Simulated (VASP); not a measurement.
# W3Cl in VASP: notebook

Runs on W3Cl. Level: PBE. Tasks: single point.

All numbers are computed with VASP 6.6.1; they aren't measurements. Logs are shortened: lines on timing, memory, paths and dates and some standing lists are left out, and cuts for length are marked.

## (1) The cell of the first run

The cell holds a slab with vacuum, 4 atoms: a = 2.855 Å, b = 2.855 Å, c = 19.445 Å, α = 90.00°, β = 90.00°, γ = 90.00°.

## (2) Single point, PBE

Input file INCAR:

```
PREC = Accurate
ENCUT = 400
EDIFF = 1E-6
ISMEAR = 0
SIGMA = 0.1
LREAL = F
LASPH = T
NELM = 120
ALGO = Normal
ISIF = 2
LWAVE = F
LCHARG = T
LDIPOL = T
IDIPOL = 3
DIPOL = 0.5 0.5 0.361
GGA = PE
LELF = T
LVHAR = T
LVACPOTAV = T
NBANDS = 32
GGA_COMPAT = F
NELMDL = -8
```

Input file KPOINTS:

```
regular mesh
0
Gamma
  9 9 1
```

Input file POSCAR:

```
W3Cl
1.0
    2.8547213223      0.0000000000      0.0000000000
    0.0000000000      2.8547213223      0.0000000000
    0.0000000000      0.0000000000     19.4446428170
W Cl
3 1
Direct
    0.5000000000      0.5000000000      0.2057121870
    0.0000000000      0.0000000000      0.3071173005
    0.5000000000      0.5000000000      0.4085774623
    0.5000000000      0.6666666667      0.5225231254
```

Potentials or basis: VASP PAW PBE potentials, release 64 (W_sv, Cl).

Started as:

```bash
$ cat potpaw_PBE.64/W_sv/POTCAR potpaw_PBE.64/Cl/POTCAR > POTCAR
$ mpirun -np 1 vasp_std > vasp.out
```

OUTCAR:

```text
PREC = Accurate
   ENCUT = 400
   EDIFF = 1E-6
   ISMEAR = 0
   LREAL = F
   LASPH = T
   NELM = 120
   ISIF = 2
   GGA = PE
   NELMDL = -8

 ion  position               nearest neighbor table
   1  0.500  0.500  0.206-   2 2.82   2 2.82   2 2.82   2 2.82
   2  0.000  0.000  0.307-   1 2.82   1 2.82   1 2.82   1 2.82   3 2.82   3 2.82   3 2.82   3 2.82

   3  0.500  0.500  0.409-   4 2.27   2 2.82   2 2.82   2 2.82   2 2.82
   4  0.500  0.667  0.523-   3 2.27

  LATTYP: Found a simple tetragonal cell.
 ALAT       =     2.8547213223
 C/A-ratio  =     6.8113978990

  Lattice vectors:

 A1 = (   2.8547213223,   0.0000000000,   0.0000000000)
 A2 = (   0.0000000000,   2.8547213223,   0.0000000000)
 A3 = (   0.0000000000,   0.0000000000,  19.4446428170)

Analysis of symmetry for initial positions (statically):
=====================================================================
 Subroutine PRICEL returns:
 Original cell was already a primitive cell.

 Routine SETGRP: Setting up the symmetry group for a
 simple tetragonal supercell.

 Subroutine GETGRP returns: Found  2 space group operations
 (whereof  2 operations were pure point group operations)
 out of a pool of 16 trial point group operations.

The static configuration has the point symmetry C_1h.

Analysis of symmetry for dynamics (positions and initial velocities):
=====================================================================
 Subroutine PRICEL returns:
 Original cell was already a primitive cell.

 Routine SETGRP: Setting up the symmetry group for a
 simple tetragonal supercell.

 Subroutine GETGRP returns: Found  2 space group operations
 (whereof  2 operations were pure point group operations)
 out of a pool of 16 trial point group operations.

The dynamic configuration has the point symmetry C_1h.

 Subroutine INISYM returns: Found  2 space group operations
 (whereof  2 operations are pure point group operations),
 and found     1 'primitive' translations

----------------------------------------------------------------------------------------

                                     Primitive cell

  volume of cell :     158.4628

  direct lattice vectors                    reciprocal lattice vectors
     2.854721322  0.000000000  0.000000000     0.350296890  0.000000000  0.000000000
     0.000000000  2.854721322  0.000000000     0.000000000  0.350296890  0.000000000
     0.000000000  0.000000000 19.444642817     0.000000000  0.000000000  0.051428047

  length of vectors
     2.854721322  2.854721322 19.444642817     0.350296890  0.350296890  0.051428047

  position of ions in fractional coordinates (direct lattice)
     0.500000000  0.500000000  0.205712187
     0.000000000  0.000000000  0.307117301
     0.500000000  0.500000000  0.408577462
     0.500000000  0.666666667  0.522523125

  ion indices of the primitive-cell ions
   primitive index   ion index
                 1           1
                 2           2
                 3           3
                 4           4

----------------------------------------------------------------------------------------

 KPOINTS: regular mesh

Automatic generation of k-mesh.
 Grid dimensions read from file:
 generate k-points for:    9    9    1

 Generating k-lattice:

  Cartesian coordinates                     Fractional coordinates (reciprocal lattice)
     0.038921877  0.000000000  0.000000000     0.111111111  0.000000000  0.000000000
     0.000000000  0.038921877  0.000000000     0.000000000  0.111111111  0.000000000
     0.000000000  0.000000000  0.051428047     0.000000000  0.000000000  1.000000000

  Length of vectors
     0.038921877  0.038921877  0.051428047

  Shift w.r.t. Gamma in fractional coordinates (k-lattice)
     0.000000000  0.000000000  0.000000000

 Subroutine IBZKPT returns following result:
 ===========================================

 Found     25 irreducible k-points:

 Following reciprocal coordinates:
            Coordinates               Weight
  0.000000  0.000000  0.000000      1.000000
  0.111111  0.000000  0.000000      2.000000
  0.000000  0.111111  0.000000      2.000000
  0.222222  0.000000  0.000000      2.000000
  0.000000  0.222222  0.000000      2.000000
  0.333333  0.000000  0.000000      2.000000
[... 16 lines left out ...]
  0.444444  0.333333  0.000000      4.000000
 -0.333333  0.444444  0.000000      4.000000
   k-points           NKPTS =     25   k-points in BZ     NKDIM =     25   number of bands    NBANDS=     32
   number of dos      NEDOS =    301   number of ions     NIONS =      4
   total plane-waves  NPLWV =  51200
   dimension x,y,z NGX =    20 NGY =   20 NGZ =  128
   dimension x,y,z NGXF=    40 NGYF=   40 NGZF=  256
   ions per type =               3   1
   NGX,Y,Z   is equivalent  to a cutoff of  11.65, 11.65, 10.94 a.u.
   NGXF,Y,Z  is equivalent  to a cutoff of  23.29, 23.29, 21.89 a.u.
 SYSTEM =  unknown system
   PREC   = accura    normal or accurate (medium, high low for compatibility)
   ISTART =      0    job   : 0-new  1-cont  2-samecut
   ICHARG =      2    charge: 1-file 2-atom 10-const
   ISPIN  =      1    spin polarized calculation?
   LNONCOLLINEAR =      F non collinear calculations
   LSORBIT =      F    spin-orbit coupling
   LASPH  =      T    aspherical Exc in radial PAW
   ENCUT  =  400.0 eV  29.40 Ry    5.42 a.u.   4.66  4.66 31.71*2*pi/ulx,y,z
   NELM   =    120;   NELMIN=  2; NELMDL= -8     # of ELM steps
   EDIFF  = 0.1E-05   stopping-criterion for ELM
   LREAL  =      F    real-space projection
   EDIFFG = 0.1E-04   stopping-criterion for IOM
   NSW    =      0    number of steps for IOM
   IBRION =     -1    ionic relax: 0-MD 1-quasi-New 2-CG
   NFREE  =      0    steps in history (QN), initial steepest desc. (CG)
   ISIF   =      2    stress and relaxation
   ISYM   =      2    0-nonsym 1-usesym 2-fastsym
   POTIM  = 0.5000    time-step for ionic-motion
   TEBEG  =    0.0;   TEEND  =   0.0 temperature during run
   PSTRESS=    0.0 pullay stress
   NELECT =      49.0000    total number of electrons
   NUPDOWN=      -1.0000    fix difference up-down
   EMIN   =  10.00;   EMAX   =-10.00  energy-range for DOS
   EFERMI =   0.00;   METHOD = LEGACY
   ISMEAR =     0;   SIGMA  =   0.10  broadening in eV -4-tet -1-fermi 0-gaus
   EFERMI_NEDOS =   21; number of points for ismear=-14 and -15
   IALGO  =     38    algorithm
   IMIX   =      4    mixing-type and parameters
     AMIX     =   0.40;   BMIX     =  1.00
     AMIX_MAG =   1.60;   BMIX_MAG =  1.00
  volume/ion in A,a.u.               =      39.62       267.34
  Fermi-wavevector in a.u.,A,eV,Ry     =   1.107043  2.092007 16.674533  1.225544
  Thomas-Fermi vector in A             =   2.243552
   LORBIT       =      0    0 simple, 1 ext, 2 COOP (PROOUT), +10 PAW based schemes
   GGA     = PE    functional components
   LHFCALC =     F    Hartree Fock is set to
   AEXX    =    0.0000 exact exchange contribution
   IVDW    =     0    specifies the selected vdW correction
   LEPSILON=     F    determine dielectric tensor
   LRPA    =     F    only Hartree local field effects (RPA)
 non-spin polarized calculation
 Gauss-broadening in eV      SIGMA  =   0.10
  energy-cutoff  :      400.00
  volume of cell :      158.46
 maximum number of plane-waves:      2931
 NGX is ok and might be reduce to    20
   NGX =  9   NGY =  9   NGZ = 63

 dipolmoment           0.000000      0.000000     -0.000461 electrons x Angstroem

 number of electron      49.0000000 magnetization

 dipolmoment           0.000000      0.000000      0.017668 electrons x Angstroem

 Free energy of the ion-electron system (eV)
  ---------------------------------------------------
  ext. energy  EPLUGINS =         0.00000000
  ---------------------------------------------------
  free energy    TOTEN  =       -37.47621555 eV

  energy without entropy =      -37.43615979  energy(sigma->0) =      -37.45618767

 E-fermi :   1.2131     XC(G=0):  -6.2400

 val. band max:        1.1884932399   @ k =   0.2222   0.0000   0.0000
 cond. band min:       1.2200668824   @ k =   0.0000   0.0000   0.0000
 fundamental gap:      0.0315736425
 Fermi energy:         1.2131436734

 k-point     1 :       0.0000    0.0000    0.0000
  band No.  band energies     occupation
      1     -72.9189      2.00000
      2     -72.6475      2.00000
      3     -72.3811      2.00000
      4     -37.4472      2.00000
      5     -37.0907      2.00000
      6     -36.8454      2.00000
[... 24 lines left out ...]
     31       4.7354      0.00000
     32       5.3176      0.00000

 k-point     2 :       0.1111    0.0000    0.0000
  band No.  band energies     occupation
      1     -72.9145      2.00000
      2     -72.6428      2.00000
      3     -72.3780      2.00000
      4     -37.4322      2.00000
      5     -37.1013      2.00000
      6     -36.8363      2.00000
[... 24 lines left out ...]
     31       4.0984      0.00000
     32       5.3691      0.00000

 k-point     3 :       0.0000    0.1111    0.0000
  band No.  band energies     occupation
      1     -72.9145      2.00000
      2     -72.6428      2.00000
      3     -72.3780      2.00000
      4     -37.4323      2.00000
      5     -37.1047      2.00000
      6     -36.9111      2.00000
[... 24 lines left out ...]
     31       4.2057      0.00000
     32       5.4701      0.00000

 k-point     4 :       0.2222    0.0000    0.0000
  band No.  band energies     occupation
      1     -72.9034      2.00000
      2     -72.6309      2.00000
      3     -72.3702      2.00000
      4     -37.4022      2.00000
      5     -37.1543      2.00000
      6     -36.9645      2.00000
[... 24 lines left out ...]
     31       4.2513      0.00000
     32       5.0274      0.00000

 k-point     5 :       0.0000    0.2222    0.0000
  band No.  band energies     occupation
      1     -72.9032      2.00000
      2     -72.6308      2.00000
      3     -72.3702      2.00000
      4     -37.4035      2.00000
      5     -37.1894      2.00000
      6     -37.0258      2.00000
[... 584 lines left out ...]
     31       5.7482      0.00000
     32       6.3131      0.00000

 k-point    22 :       0.3333    0.3333    0.0000
  band No.  band energies     occupation
      1     -72.8642      2.00000
      2     -72.5904      2.00000
      3     -72.3368      2.00000
      4     -37.3266      2.00000
      5     -37.2496      2.00000
      6     -37.1719      2.00000
[... 24 lines left out ...]
     31       4.8927      0.00000
     32       5.4557      0.00000

 k-point    23 :       0.4444    0.3333    0.0000
  band No.  band energies     occupation
      1     -72.8566      2.00000
      2     -72.5825      2.00000
      3     -72.3296      2.00000
      4     -37.3314      2.00000
      5     -37.3041      2.00000
      6     -37.2090      2.00000
[... 24 lines left out ...]
     31       5.9387      0.00000
     32       6.2400      0.00000

 k-point    24 :      -0.3333    0.4444    0.0000
  band No.  band energies     occupation
      1     -72.8565      2.00000
      2     -72.5825      2.00000
      3     -72.3296      2.00000
      4     -37.4119      2.00000
      5     -37.2893      2.00000
      6     -37.1555      2.00000
[... 24 lines left out ...]
     31       5.8681      0.00000
     32       6.2458      0.00000

 [... further k-points ...]

------------------------ aborting loop because EDIFF is reached ----------------------------------------

  FORCE on cell =-STRESS in cart. coord.  units (eV):
  Direction    XX          YY          ZZ          XY          YZ          ZX
  --------------------------------------------------------------------------------------
  -------------------------------------------------------------------------------------
  Total       -1.5861643     -0.8696231      0.5362241      0.0000000     -0.1167885      0.0000000
  in kB      -16.0373032     -8.7925376      5.4216257      0.0000000     -1.1808189      0.0000000
  external PRESSURE =      -6.4694050 kB  Pullay stress =       0.0000000 kB

 VOLUME and BASIS-vectors are now :
 -----------------------------------------------------------------------------
  energy-cutoff  :      400.00
  volume of cell :      158.46
      direct lattice vectors                 reciprocal lattice vectors
     2.854721322  0.000000000  0.000000000     0.350296890  0.000000000  0.000000000
     0.000000000  2.854721322  0.000000000     0.000000000  0.350296890  0.000000000
     0.000000000  0.000000000 19.444642817     0.000000000  0.000000000  0.051428047

 POSITION                                       TOTAL-FORCE (eV/Angst)
 -----------------------------------------------------------------------------------
      1.42736      1.42736      4.00000         0.000000      0.038968     -0.006756
      0.00000      0.00000      5.97179         0.000000     -0.184053     -0.277336
      1.42736      1.42736      7.94464         0.000000      0.292240      0.275985
      1.42736      1.90315     10.16028         0.000000     -0.147155      0.008107
 -----------------------------------------------------------------------------------
    total drift:                               -0.000000     -0.000087     -0.000775

  FREE ENERGIE OF THE ION-ELECTRON SYSTEM (eV)
  ---------------------------------------------------
  free  energy   TOTEN  =       -37.4762155490 eV

  energy  without entropy=      -37.4361597871  energy(sigma->0) =      -37.45618767

 vacuum level on the upper side and lower side of the slab         6.257         5.864
```

It took 4.4 min on 1 thread of Intel Xeon 8481C, shared host; peak memory 0.25 GiB.

What came out:

```
Free energy            : -37.4762 eV
Largest force          : 0.402 eV/Å
Band gap on the k mesh : zero (an odd number of electrons rules out a gap without spin polarisation)
```

Forces in eV/Å, atoms in the order of the input:
```
W    0.000  0.039 -0.007
W    0.000 -0.184 -0.277
W    0.000  0.292  0.276
Cl   0.000 -0.147  0.008
```

Caveat: spin-orbit coupling is left out, which moves the levels of the heavy elements.

## (3) Single point, PBE

Changes to INCAR since step 2:

```diff
@@ -11,10 +11,7 @@
 LWAVE = F
-LCHARG = T
+LCHARG = F
 LDIPOL = T
 IDIPOL = 3
-DIPOL = 0.5 0.5 0.361
+DIPOL = 0.5 0.5 0.359
 GGA = PE
-LELF = T
-LVHAR = T
-LVACPOTAV = T
 NBANDS = 32
```

KPOINTS is that of step 2.

Changes to POSCAR since step 2:

```diff
@@ -11,2 +11,2 @@
     0.5000000000      0.5000000000      0.4085774623
-    0.5000000000      0.6666666667      0.5225231254
+    0.5000000000      0.8333333333      0.5153620110
```

Potentials or basis: VASP PAW PBE potentials, release 64 (W_sv, Cl).

Started as:

```bash
$ cat potpaw_PBE.64/W_sv/POTCAR potpaw_PBE.64/Cl/POTCAR > POTCAR
$ mpirun -np 1 vasp_std > vasp.out
```

OUTCAR:

```text
PREC = Accurate
   ENCUT = 400
   EDIFF = 1E-6
   ISMEAR = 0
   LREAL = F
   LASPH = T
   NELM = 120
   ISIF = 2
   GGA = PE
   NELMDL = -8

 ion  position               nearest neighbor table
   1  0.500  0.500  0.206-   2 2.82   2 2.82   2 2.82   2 2.82
   2  0.000  0.000  0.307-   1 2.82   1 2.82   1 2.82   1 2.82   3 2.82   3 2.82   3 2.82   3 2.82

   3  0.500  0.500  0.409-   4 2.28   4 2.82   2 2.82   2 2.82   2 2.82   2 2.82
   4  0.500  0.833  0.515-   3 2.28   3 2.82

  LATTYP: Found a simple tetragonal cell.
 ALAT       =     2.8547213223
[... 1046 lines left out ...]
  -------------------------------------------------------------------------------------
  Total       -0.4177196     -0.9126733     -0.0333713      0.0000000      3.1180321      0.0000000
  in kB       -4.2234570     -9.2278078     -0.3374085      0.0000000     31.5256284      0.0000000
  external PRESSURE =      -4.5962244 kB  Pullay stress =       0.0000000 kB

 VOLUME and BASIS-vectors are now :
 -----------------------------------------------------------------------------
  energy-cutoff  :      400.00
  volume of cell :      158.46
      direct lattice vectors                 reciprocal lattice vectors
     2.854721322  0.000000000  0.000000000     0.350296890  0.000000000  0.000000000
     0.000000000  2.854721322  0.000000000     0.000000000  0.350296890  0.000000000
     0.000000000  0.000000000 19.444642817     0.000000000  0.000000000  0.051428047

 POSITION                                       TOTAL-FORCE (eV/Angst)
 -----------------------------------------------------------------------------------
      1.42736      1.42736      4.00000         0.000000      0.006609      0.009175
      0.00000      0.00000      5.97179         0.000000     -0.581772      0.002454
      1.42736      1.42736      7.94464         0.000000     -0.387020     -0.042232
      1.42736      2.37893     10.02103         0.000000      0.962182      0.030602
 -----------------------------------------------------------------------------------
    total drift:                               -0.000000      0.000199     -0.000481

  FREE ENERGIE OF THE ION-ELECTRON SYSTEM (eV)
  ---------------------------------------------------
  free  energy   TOTEN  =       -37.6356566293 eV

  energy  without entropy=      -37.6068120375  energy(sigma->0) =      -37.62123433

 vacuum level on the upper side and lower side of the slab         5.878         5.829
```

OSZICAR:

```text
N       E                     dE             d eps       ncg     rms          rms(c)
DAV:   1     0.466872525374E+03    0.46687E+03   -0.26869E+04  1984   0.120E+03
DAV:   2    -0.167905018708E+02   -0.48366E+03   -0.46866E+03  1856   0.395E+02
DAV:   3    -0.398433886522E+02   -0.23053E+02   -0.21936E+02  2048   0.841E+01
[... 21 lines left out ...]
DAV:  25    -0.376356204898E+02   -0.27258E-04   -0.28750E-06  1576   0.724E-03    0.245E-03
DAV:  26    -0.376356373091E+02   -0.16819E-04   -0.83590E-07  1312   0.415E-03    0.365E-03
DAV:  27    -0.376356473479E+02   -0.10039E-04   -0.39510E-07  1120   0.389E-03    0.160E-03
DAV:  28    -0.376356560505E+02   -0.87026E-05   -0.45274E-07  1224   0.244E-03    0.167E-03
DAV:  29    -0.376356566293E+02   -0.57880E-06   -0.49265E-08  1008   0.128E-03
   1 F= -.37635657E+02 E0= -.37621234E+02  d E =-.288446E-01
```

stdout:

```text
POSCAR found type information on POSCAR W Cl
 POSCAR found :  2 types and       4 ions
 scaLAPACK will be used
 LDA part: xc-table for (Slater+PW92), standard interpolation
 POSCAR, INCAR and KPOINTS ok, starting setup
 FFT: planning ... GRIDC
 FFT: planning ... GRID_SOFT
 FFT: planning ... GRID
 WAVECAR not read
 entering main loop
```

Run time: 100 s. Hardware: 1 thread of Intel Xeon 8481C, shared host; peak memory 0.25 GiB.

Results:

```
Free energy            : -37.6357 eV
Largest force          : 0.963 eV/Å
Band gap on the k mesh : zero (an odd number of electrons rules out a gap without spin polarisation)
```

Forces on the atoms (eV/Å):
```
W    0.000  0.007  0.009
W    0.000 -0.582  0.002
W    0.000 -0.387 -0.042
Cl   0.000  0.962  0.031
```

Caveat: spin-orbit coupling is left out, which moves the levels of the heavy elements.

The gap in the log of VASP goes by the Fermi energy; the results here count the filled bands.